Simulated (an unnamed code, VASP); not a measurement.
# GaIr: VASP beside the unnamed code

```xyz
2
Lattice="3.0629 0.0000 0.0000 0.0000 3.0629 0.0000 0.0000 0.0000 3.0629" Properties=species:S:1:pos:R:3 pbc="T T T"
Ga    0.0000    0.0000    0.0000
Ir    1.5315    1.5315    1.5315
```

Change from the starting cell: volume scaled by 1.06.

Alike in both runs: task single point; functional PBE; k mesh 12 × 12 × 12; occupations fermi-dirac, width 0.05 eV; no spin polarisation.

```csv
,VASP,unnamed code
version,VASP 6.6.1,unnamed code
potentials or method,"VASP PAW PBE potentials, release 64 (Ga_d, Ir), cutoff 520 eV","all-electron LAPW, scalar-relativistic"
```

The unnamed code gave:

```
pressure (GPa) : -1.2
```

Question: What did VASP give for the same quantities?

Answer: Pressure (GPa): -0.8.

The unnamed code ran all-electron here, so the differences hold the error of VASP's frozen core and of both bases.

The runs have no spin-orbit coupling, so splittings on Ir are missing.

Time and hardware:

- unnamed code: 24 s of wall time on 1 thread (processor not recorded), started by `dft run input.yaml --threads 1 --pin off --max-ram 2048MiB --backend cpu --events-out ev --progress --plain --runs-dir out`.

Each time is that of a single run on a shared host, so it is rough. A time includes anything else that the run computed. The unnamed code was a development build. These times show the scale of the cost.
